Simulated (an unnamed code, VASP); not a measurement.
# BN in two plane-wave programs

Wanted: the spread between two codes on one cell, functional and k mesh. The cell is taken from a series of runs on this material, whose earlier steps may have relaxed, scaled, displaced or heated it; both programs get it as it stands.

Main program and level: unnamed code; plane waves, with VASP 6.6.1 beside it; LDA.

### Step 1. Set-up

Symmetry: R3m, No. 160, trigonal system. Conventional cell: a = 2.489 Å, b = 2.489 Å, c = 9.672 Å, α = 90.00°, β = 90.00°, γ = 120.00°. Nearest to B lie 3 N at 1.44 Å. N has 3 B at 1.44 Å nearest. Farther neighbours and most contacts between anions are not listed.

### Step 2. VASP: zone-centre phonons, LDA

Second derivatives magnify differences that forces hide, and they need a tight electronic threshold.

Lines of VASP's logs that name or quote its potential files are left out.

Contents of INCAR:

```
SYSTEM = BN
PREC = Accurate
ENCUT = 600
EDIFF = 1E-08
NELM = 120
ISMEAR = -1
SIGMA = 0.026
LREAL = .FALSE.
ALGO = Normal
GGA = PW92
NBANDS = 10
LORBIT = 11
LWAVE = .FALSE.
LCHARG = .FALSE.
ISIF = 2
IBRION = 8
LEPSILON = .TRUE.
LASPH = .TRUE.
GGA_COMPAT = .FALSE.
EFERMI = MIDGAP
KPAR = 2
```

Contents of POSCAR:

```
BN
1.0
    1.2442985523      0.7183959448      3.2240992388
   -1.2442985523      0.7183959448      3.2240992388
    0.0000000000     -1.4367923676      3.2240991323
B N
1 1
Direct
    0.0002594874      0.0002594874      0.0002594874
    0.6673075126      0.6673075126      0.6673075126
```

Contents of KPOINTS:

```
Automatic mesh
0
Gamma
16 16 16
0 0 0
```

Potentials, in the order of the species: B and N (LDA family, release 64).

Run with:

```sh
mpirun -np 2 vasp_std
```

Numbers of over 12 decimals in the logs are rounded to 6 here.

The log of the run:

```text
[banner, memory and clock lines left out]
running    2 mpi-ranks, on    1 nodes
 distrk:  each k-point on    1 cores,    2 groups
 distr:  one band on    1 cores,    1 groups

 POSCAR found type information on POSCAR B N
 POSCAR found :  2 types and       2 ions
|                                                                             |
|               ----> ADVICE to this user running VASP <----                  |
|                                                                             |
|     You enforced a specific xc type in the INCAR file but a different       |
|     [... a line on the potential file left out ...]
|     I HOPE YOU KNOW WHAT YOU ARE DOING!                                     |
|                                                                             |

 LDA part: xc-table for (Slater(with rela. corr.)+PW92), standard interpolation
 POSCAR, INCAR and KPOINTS ok, starting setup
 FFT: planning ... GRIDC
 FFT: planning ... GRID_SOFT
 FFT: planning ... GRID
 WAVECAR not read
 entering main loop
       N       E                     dE             d eps       ncg     rms          rms(c)
DAV:   1     0.140691210181E+02    0.14069E+02   -0.50790E+03  8396   0.840E+02
DAV:   2    -0.206137935353E+02   -0.34683E+02   -0.33464E+02 10190   0.166E+02
DAV:   3    -0.213484203429E+02   -0.73463E+00   -0.73324E+00 10138   0.226E+01
DAV:   4    -0.213502966069E+02   -0.18763E-02   -0.18762E-02  9392   0.135E+00
DAV:   5    -0.213503036046E+02   -0.69977E-05   -0.69976E-05  9908   0.725E-02    0.790E+00
DAV:   6    -0.195717686810E+02    0.17785E+01   -0.61008E+00  8948   0.146E+01    0.351E+00
DAV:   7    -0.193741081660E+02    0.19766E+00   -0.21574E-01  9498   0.357E+00    0.208E+00
DAV:   8    -0.193167077124E+02    0.57400E-01   -0.14672E-01  9442   0.245E+00    0.234E-01
DAV:   9    -0.193162892308E+02    0.41848E-03   -0.24298E-03  9122   0.446E-01    0.130E-01
DAV:  10    -0.193162675836E+02    0.21647E-04   -0.15836E-04  9530   0.122E-01    0.219E-02
DAV:  11    -0.193162700465E+02   -0.24629E-05   -0.55809E-06  9448   0.173E-02    0.134E-02
DAV:  12    -0.193162698166E+02    0.22989E-06   -0.18672E-06  9244   0.915E-03    0.427E-04
DAV:  13    -0.193162698215E+02   -0.49283E-08   -0.38710E-08  9434   0.195E-03
   1 F= -.19316270E+02 E0= -.19316270E+02  d E =0.000000E+00
 Linear response reoptimize wavefunctions to high precision
DAV:   1    -0.193162698218E+02   -0.33060E-09   -0.79309E-10  9352   0.246E-04
DAV:   2    -0.193162698219E+02   -0.29559E-11   -0.50857E-12  4654   0.227E-05
 Linear response G [H, r] |phi>, progress :
  Direction:   1
       N       E                     dE             d eps       ncg     rms
RMM:   1    -0.301436220147E+02   -0.30144E+02    0.31562E+00 18553   0.450E+01
RMM:   2    -0.298456762234E+02    0.29795E+00   -0.83468E-01 13526   0.795E+00
RMM:   3    -0.298517706308E+02   -0.60944E-02   -0.48924E-03 14815   0.507E-01
RMM:   4    -0.298518086492E+02   -0.38018E-04   -0.70076E-05 16090   0.457E-02
RMM:   5    -0.298518072616E+02    0.13876E-05   -0.24211E-06 15539   0.492E-03
RMM:   6    -0.298518071285E+02    0.13307E-06   -0.11376E-07 14398   0.566E-04
RMM:   7    -0.298518071206E+02    0.79717E-08   -0.15129E-08 12072   0.989E-05
 Linear response G [H, r] |phi>, progress :
  Direction:   2
       N       E                     dE             d eps       ncg     rms
RMM:   1    -0.291539480823E+02   -0.29154E+02    0.11302E+01 18768   0.460E+01
RMM:   2    -0.292980278385E+02   -0.14408E+00   -0.82348E-01 13499   0.792E+00
RMM:   3    -0.293018405274E+02   -0.38127E-02   -0.41086E-03 14636   0.494E-01
RMM:   4    -0.293018672518E+02   -0.26724E-04   -0.59005E-05 15851   0.430E-02
RMM:   5    -0.293018654638E+02    0.17880E-05   -0.19172E-06 15517   0.442E-03
RMM:   6    -0.293018653414E+02    0.12245E-06   -0.15017E-07 14482   0.493E-04
RMM:   7    -0.293018653282E+02    0.13131E-07   -0.12892E-08 12321   0.864E-05
RMM:   8    -0.293018653274E+02    0.78514E-09   -0.52248E-09 10735   0.443E-05
 Linear response G [H, r] |phi>, progress :
  Direction:   3
       N       E                     dE             d eps       ncg     rms
RMM:   1    -0.277337835502E+02   -0.27734E+02    0.51900E+01 17309   0.543E+01
RMM:   2    -0.293397312306E+02   -0.16059E+01   -0.52831E-01 13327   0.619E+00
RMM:   3    -0.293481337997E+02   -0.84026E-02   -0.85823E-03 14211   0.588E-01
RMM:   4    -0.293482666824E+02   -0.13288E-03   -0.12133E-04 14831   0.622E-02
RMM:   5    -0.293482685590E+02   -0.18766E-05   -0.32447E-06 14249   0.812E-03
RMM:   6    -0.293482685149E+02    0.44123E-07   -0.21611E-07 13128   0.120E-03
RMM:   7    -0.293482685024E+02    0.12530E-07   -0.15752E-08 11845   0.205E-04
RMM:   8    -0.293482685016E+02    0.71920E-09   -0.58163E-09 10475   0.643E-05
 Linear response to external field (no local field effect), progress :
  Direction:   1
[...]
Direction:   2
       N       E                     dE             d eps       ncg     rms          rms(c)
RMM:   1    -0.211225639682E+00   -0.21123E+00   -0.95606E-01 18895   0.204E+00
RMM:   2    -0.216534509474E+00   -0.53089E-02   -0.99714E-04 13599   0.183E-01
RMM:   3    -0.216536806415E+00   -0.22969E-05   -0.22803E-06 13931   0.896E-03
RMM:   4    -0.216536812423E+00   -0.60076E-08   -0.13481E-08 13866   0.633E-04
[...]
dielectric tensor                  component  2 :    -0.091     4.959    -0.000
 Linear response to external field, progress :
  Direction:   3
       N       E                     dE             d eps       ncg     rms          rms(c)
RMM:   1    -0.102728422144E+00   -0.10273E+00   -0.25340E-01 18874   0.166E+00
RMM:   2    -0.104631374506E+00   -0.19030E-02   -0.81435E-04 13651   0.228E-01    0.469E-01
RMM:   3    -0.923413571887E-01    0.12290E-01   -0.67617E-03 12878   0.535E-01    0.238E-01
RMM:   4    -0.927180383666E-01   -0.37668E-03   -0.58726E-03 13042   0.492E-01    0.664E-02
RMM:   5    -0.940971180440E-01   -0.13791E-02   -0.88180E-05 13814   0.736E-02    0.814E-03
RMM:   6    -0.942269684857E-01   -0.12985E-03   -0.13816E-06 14067   0.841E-03    0.401E-03
RMM:   7    -0.942747000409E-01   -0.47732E-04   -0.15285E-07 14155   0.311E-03    0.389E-04
RMM:   8    -0.942757050798E-01   -0.10050E-05   -0.36241E-09 13942   0.382E-04    0.179E-04
RMM:   9    -0.942771742288E-01   -0.14691E-05   -0.10316E-10 12724   0.153E-04    0.940E-06
 change of polarisation eV/A/(eV/A) component  3 :    -0.012    -0.086     0.175
 dielectric tensor                  component  3 :    -0.122    -0.904     2.830
 Linear response DOF=           4
 Linear response progress:
  Degree of freedom:   1/  4
       N       E                     dE             d eps       ncg     rms          rms(c)
RMM:   1    -0.528629045627E-01   -0.52863E-01   -0.45774E-02102216   0.161E+00
RMM:   2    -0.422271532648E-01    0.10636E-01   -0.10824E-03 64958   0.307E-01    0.222E-01
RMM:   3    -0.419070586170E-01    0.32009E-03   -0.35188E-04 67143   0.138E-01    0.121E-01
RMM:   4    -0.422322852138E-01   -0.32523E-03   -0.39864E-04 66032   0.140E-01    0.149E-02
RMM:   5    -0.422420389679E-01   -0.97538E-05   -0.65355E-06 69000   0.147E-02    0.142E-03
RMM:   6    -0.422405190668E-01    0.15199E-05   -0.40330E-07 69519   0.101E-03    0.639E-04
RMM:   7    -0.422373165515E-01    0.32025E-05    0.43320E-08 68454   0.650E-04    0.573E-05
RMM:   8    -0.422375555137E-01   -0.23896E-06    0.29517E-08 71785   0.744E-05    0.270E-05
RMM:   9    -0.422374355742E-01    0.11994E-06    0.42579E-08 73343   0.207E-05    0.289E-06
RMM:  10    -0.422374472374E-01   -0.11663E-07    0.16314E-08 66589   0.333E-06    0.977E-07
RMM:  11    -0.422374441756E-01    0.30618E-08   -0.56742E-09 48424   0.129E-06    0.118E-07
 first order change of Fermi-energy  -0.77434E-04
 force on displaced ion       1 direction 1 : -42.979  -0.011   0.000
 Born effective charge ion    1 direction 1 :   2.690  -0.002  -0.000
 Linear response progress:
  Degree of freedom:   2/  4
       N       E                     dE             d eps       ncg     rms          rms(c)
RMM:   1    -0.379623229316E-01   -0.37962E-01    0.38656E-02 18796   0.133E+00
RMM:   2    -0.382976672045E-01   -0.33534E-03   -0.35643E-04 13203   0.156E-01    0.146E-01
RMM:   3    -0.380861294419E-01    0.21154E-03   -0.48596E-05 12706   0.512E-02    0.852E-02
RMM:   4    -0.380502270180E-01    0.35902E-04   -0.46838E-05 13178   0.488E-02    0.113E-02
RMM:   5    -0.379670901082E-01    0.83137E-04   -0.28114E-06 13657   0.107E-02    0.135E-03
RMM:   6    -0.379594768836E-01    0.76132E-05   -0.17270E-08 13923   0.104E-03    0.606E-04
RMM:   7    -0.379555676396E-01    0.39092E-05   -0.85234E-09 14116   0.686E-04    0.105E-04
RMM:   8    -0.379553589850E-01    0.20865E-06   -0.14037E-10 13714   0.817E-05    0.399E-05
RMM:   9    -0.379555051429E-01   -0.14616E-06   -0.40859E-11 14032   0.342E-05    0.228E-06
RMM:  10    -0.379555022564E-01    0.28865E-08   -0.44707E-12 13406   0.359E-06    0.102E-06
 first order change of Fermi-energy  -0.82199E+00
 force on displaced ion       1 direction 3 :   0.000   0.000 -12.925
 Born effective charge ion    1 direction 3 :   0.000  -0.000   0.761
 Linear response progress:
  Degree of freedom:   3/  4
       N       E                     dE             d eps       ncg     rms          rms(c)
RMM:   1    -0.237726004890E+00   -0.23773E+00    0.13489E-01 80930   0.351E+00
RMM:   2    -0.229953660638E+00    0.77723E-02   -0.28698E-03 65080   0.489E-01    0.283E-01
RMM:   3    -0.230769794587E+00   -0.81613E-03   -0.77709E-04 61333   0.217E-01    0.151E-01
RMM:   4    -0.233125753425E+00   -0.23560E-02   -0.73849E-04 61170   0.207E-01    0.259E-02
RMM:   5    -0.233181599833E+00   -0.55846E-04   -0.14035E-05 69625   0.305E-02    0.157E-03
RMM:   6    -0.233194338386E+00   -0.12739E-04   -0.13373E-07 68768   0.215E-03    0.786E-04
RMM:   7    -0.233192698937E+00    0.16394E-05   -0.30466E-09 71266   0.606E-04    0.519E-05
RMM:   8    -0.233193313877E+00   -0.61494E-06   -0.98480E-09 71692   0.734E-05    0.325E-05
RMM:   9    -0.233193206009E+00    0.10787E-06   -0.14954E-08 73985   0.277E-05    0.283E-06
RMM:  10    -0.233193202987E+00    0.30216E-08   -0.72281E-09 67925   0.389E-06    0.809E-07
 first order change of Fermi-energy   0.82972E-04
 force on displaced ion       2 direction 1 : -42.979  -0.026   0.000
 Born effective charge ion    2 direction 1 :  -2.689   0.004   0.000
 Linear response progress:
  Degree of freedom:   4/  4
       N       E                     dE             d eps       ncg     rms          rms(c)
RMM:   1    -0.240118122878E+00   -0.24012E+00    0.15075E-01 15304   0.313E+00
RMM:   2    -0.240689281841E+00   -0.57116E-03   -0.78349E-04 13070   0.254E-01    0.195E-01
RMM:   3    -0.241145624368E+00   -0.45634E-03   -0.84360E-04 12767   0.194E-01    0.884E-02
RMM:   4    -0.242373999140E+00   -0.12284E-02   -0.50298E-04 12773   0.150E-01    0.116E-02
RMM:   5    -0.242350718673E+00    0.23280E-04   -0.48017E-06 13965   0.175E-02    0.148E-03
RMM:   6    -0.242365177697E+00   -0.14459E-04   -0.50026E-08 13299   0.169E-03    0.360E-04
RMM:   7    -0.242366424265E+00   -0.12466E-05   -0.20720E-09 14117   0.372E-04    0.453E-05
RMM:   8    -0.242366790756E+00   -0.36649E-06   -0.84629E-11 13365   0.472E-05    0.246E-05
RMM:   9    -0.242366668750E+00    0.12201E-06   -0.16445E-11 13429   0.234E-05    0.207E-06
RMM:  10    -0.242366703563E+00   -0.34813E-07    0.16233E-11 13271   0.500E-06    0.791E-07
RMM:  11    -0.242366703698E+00   -0.13496E-09    0.96783E-11 10060   0.224E-06    0.346E-08
 first order change of Fermi-energy   0.82334E+00
 force on displaced ion       2 direction 3 :   0.000   0.000 -12.928
 Born effective charge ion    2 direction 3 :   0.000   0.000  -0.761
 Born effective charges drift removed
 Linear response finished
```

OUTCAR, selected parts (step 2):

```text
ion  position               nearest neighbor table
   1  0.000  0.000  0.000-   2 1.44   2 1.44   2 1.44
   2  0.667  0.667  0.667-   1 1.44   1 1.44   1 1.44

  LATTYP: Found a trigonal (rhomboedric) cell.
 ALAT       =     3.5297574311
 COS(alpha) =     0.7514639081

 Subroutine GETGRP returns: Found  6 space group operations
 (whereof  6 operations were pure point group operations)

The static configuration has the point symmetry C_3v.

 Found    417 irreducible k-points:

   k-points           NKPTS =    417   k-points in BZ     NKDIM =    417   number of bands    NBANDS=     10

   dimension x,y,z NGX =    28 NGY =   28 NGZ =   28
   dimension x,y,z NGXF=    56 NGYF=   56 NGZF=   56

   ENCUT  =  600.0 eV  44.10 Ry    6.64 a.u.   7.05  7.05  7.05*2*pi/ulx,y,z

   NELECT =       8.0000    total number of electrons

 k-points in reciprocal lattice and weights: Automatic mesh
   0.00000000  0.00000000  0.00000000       0.000
   0.06250000  0.00000000  0.00000000       0.001
   0.12500000  0.00000000  0.00000000       0.001
   0.18750000  0.00000000  0.00000000       0.001
   0.25000000  0.00000000  0.00000000       0.001
   0.31250000  0.00000000  0.00000000       0.001
   0.37500000  0.00000000  0.00000000       0.001
   0.43750000  0.00000000  0.00000000       0.001
   0.50000000  0.00000000  0.00000000       0.001
[...]
-0.43750000  0.50000000  0.43750000       0.001
   0.50000000  0.50000000  0.50000000       0.000

 average (electrostatic) potential at core
       1 -33.8108       2 -64.4240

  Total        0.0081185      0.0081185     -0.0234397      0.0000000      0.0000000     -0.0000000
  in kB        0.7522093      0.7522093     -2.1717697      0.0000000      0.0000001     -0.0000000
  external PRESSURE =      -0.2224504 kB  Pullay stress =       0.0000000 kB

  energy-cutoff  :      600.00
  volume of cell :       17.29
      direct lattice vectors                 reciprocal lattice vectors
     1.244298552  0.718395945  3.224099239     0.401832823  0.231998283  0.103388063
    -1.244298552  0.718395945  3.224099239    -0.401832823  0.231998283  0.103388063
     0.000000000 -1.436792368  3.224099132     0.000000000 -0.463996582  0.103388028

 POSITION                                       TOTAL-FORCE (eV/Angst)
 -----------------------------------------------------------------------------------
      0.00000     -0.00000      0.00251         0.000000      0.000000     -0.000172
      0.00000     -0.00000      6.45440         0.000000     -0.000000      0.000172
 -----------------------------------------------------------------------------------
    total drift:                               -0.000000     -0.000000     -0.000015

 MACROSCOPIC STATIC DIELECTRIC TENSOR (including local field effects in DFT)
 ------------------------------------------------------
           4.959253     0.000000     0.000000
           0.000000     4.959253     0.000000
           0.000000     0.000000     2.829883
 ------------------------------------------------------

 PIEZOELECTRIC TENSOR (including local field effects)  for field in x, y, z        (C/m^2)
          XX          YY          ZZ          XY          YZ          ZX
  --------------------------------------------------------------------------------
  x     0.00000     0.00000     0.00000    -1.16401     0.00000    -0.02240
  y    -1.16401     1.16401    -0.00000     0.00000    -0.02240     0.00000
  z    -0.04455    -0.04455     0.12294     0.00000    -0.00000     0.00000

 BORN EFFECTIVE CHARGES (including local field effects) (in |e|, cummulative output)
 ---------------------------------------------------------------------------------
 ion    1
    1     2.68955     0.00000     0.00000
    2     0.00000     2.68955     0.00000
    3     0.00000     0.00000     0.76103
 ion    2
    1    -2.68955     0.00000     0.00000
    2     0.00000    -2.68955    -0.00000
    3     0.00000    -0.00000    -0.76103

 Eigenvectors and eigenvalues of the dynamical matrix
 ----------------------------------------------------

   1 f  =   41.490478 THz   260.692364 2PiTHz 1383.973388 cm-1   171.590754 meV
             X         Y         Z           dx          dy          dz
      0.000000 -0.000000  0.002510    -0.000003   -0.751221   -0.000000
      0.000000 -0.000000  6.454397     0.000003    0.660050    0.000000

   2 f  =   41.490478 THz   260.692364 2PiTHz 1383.973388 cm-1   171.590754 meV
             X         Y         Z           dx          dy          dz
      0.000000 -0.000000  0.002510    -0.751221    0.000003    0.000000
      0.000000 -0.000000  6.454397     0.660050   -0.000003   -0.000000

   3 f  =   22.756460 THz   142.983052 2PiTHz  759.073784 cm-1    94.113112 meV
             X         Y         Z           dx          dy          dz
      0.000000 -0.000000  0.002510    -0.000000   -0.000000    0.751154
      0.000000 -0.000000  6.454397     0.000000    0.000000   -0.660127

   4 f/i=    0.001184 THz     0.007441 2PiTHz    0.039502 cm-1     0.004898 meV
             X         Y         Z           dx          dy          dz
      0.000000 -0.000000  0.002510     0.000000   -0.000000    0.660127
      0.000000 -0.000000  6.454397     0.000000   -0.000000    0.751154

   5 f/i=    0.002106 THz     0.013229 2PiTHz    0.070233 cm-1     0.008708 meV
             X         Y         Z           dx          dy          dz
      0.000000 -0.000000  0.002510     0.169926   -0.637802   -0.000000
      0.000000 -0.000000  6.454397     0.193397   -0.725900   -0.000000

   6 f/i=    0.002106 THz     0.013229 2PiTHz    0.070233 cm-1     0.008708 meV
             X         Y         Z           dx          dy          dz
      0.000000 -0.000000  0.002510     0.637802    0.169926    0.000000
      0.000000 -0.000000  6.454397     0.725900    0.193397    0.000000

 MACROSCOPIC STATIC DIELECTRIC TENSOR IONIC CONTRIBUTION
 ------------------------------------------------------
           1.761672     0.000000     0.000000
           0.000000     1.761672     0.000000
           0.000000     0.000000     0.468859
 ------------------------------------------------------

 ELASTIC MODULI CONTR FROM IONIC RELAXATION (kBar)
 Direction    XX          YY          ZZ          XY          YZ          ZX
 --------------------------------------------------------------------------------
 XX        -391.6398    391.4132      0.5261     -0.0000      0.5321     -0.0000
 YY         391.4132   -391.6398      0.5261      0.0000     -0.5321      0.0000
 ZZ           0.5261      0.5261     -2.4425      0.0000      0.0000      0.0000
 XY          -0.0000      0.0000      0.0000   -391.5265      0.0000     -1.3579
 YZ           0.5321     -0.5321      0.0000      0.0000     -0.0007      0.0000
 ZX          -0.0000      0.0000      0.0000     -1.3579      0.0000     -0.0047
 --------------------------------------------------------------------------------

 PIEZOELECTRIC TENSOR IONIC CONTR  for field in x, y, z        (C/m^2)
          XX          YY          ZZ          XY          YZ          ZX
  --------------------------------------------------------------------------------
  x     0.00000    -0.00000    -0.00000     0.78148    -0.00000     0.00271
  y     0.78148    -0.78148    -0.00000     0.00000    -0.00106     0.00000
  z    -0.00686    -0.00686     0.03184     0.00000    -0.00000     0.00000
```

The gap is read on the k-mesh alone, so it is an upper bound where the band edges lie off the mesh. Energies printed during the response cycles are not total energies of the cell.

[end of part 1 of 2]

[Lines on the potential files, build, host, timing and source positions are cut from VASP's logs without a mark.]

[Logs are printed without paths, hosts, clocks, repeated set-up lines and the standing remarks that a program may print on its own settings, such as how far it seeks lower states.]

[Hosts, paths, dates, database ids (printed as entryN), source tags and the programs' standing remarks are cut or masked in the printed files.]

[VASP runs that did not converge can be left out without a line of their own.]
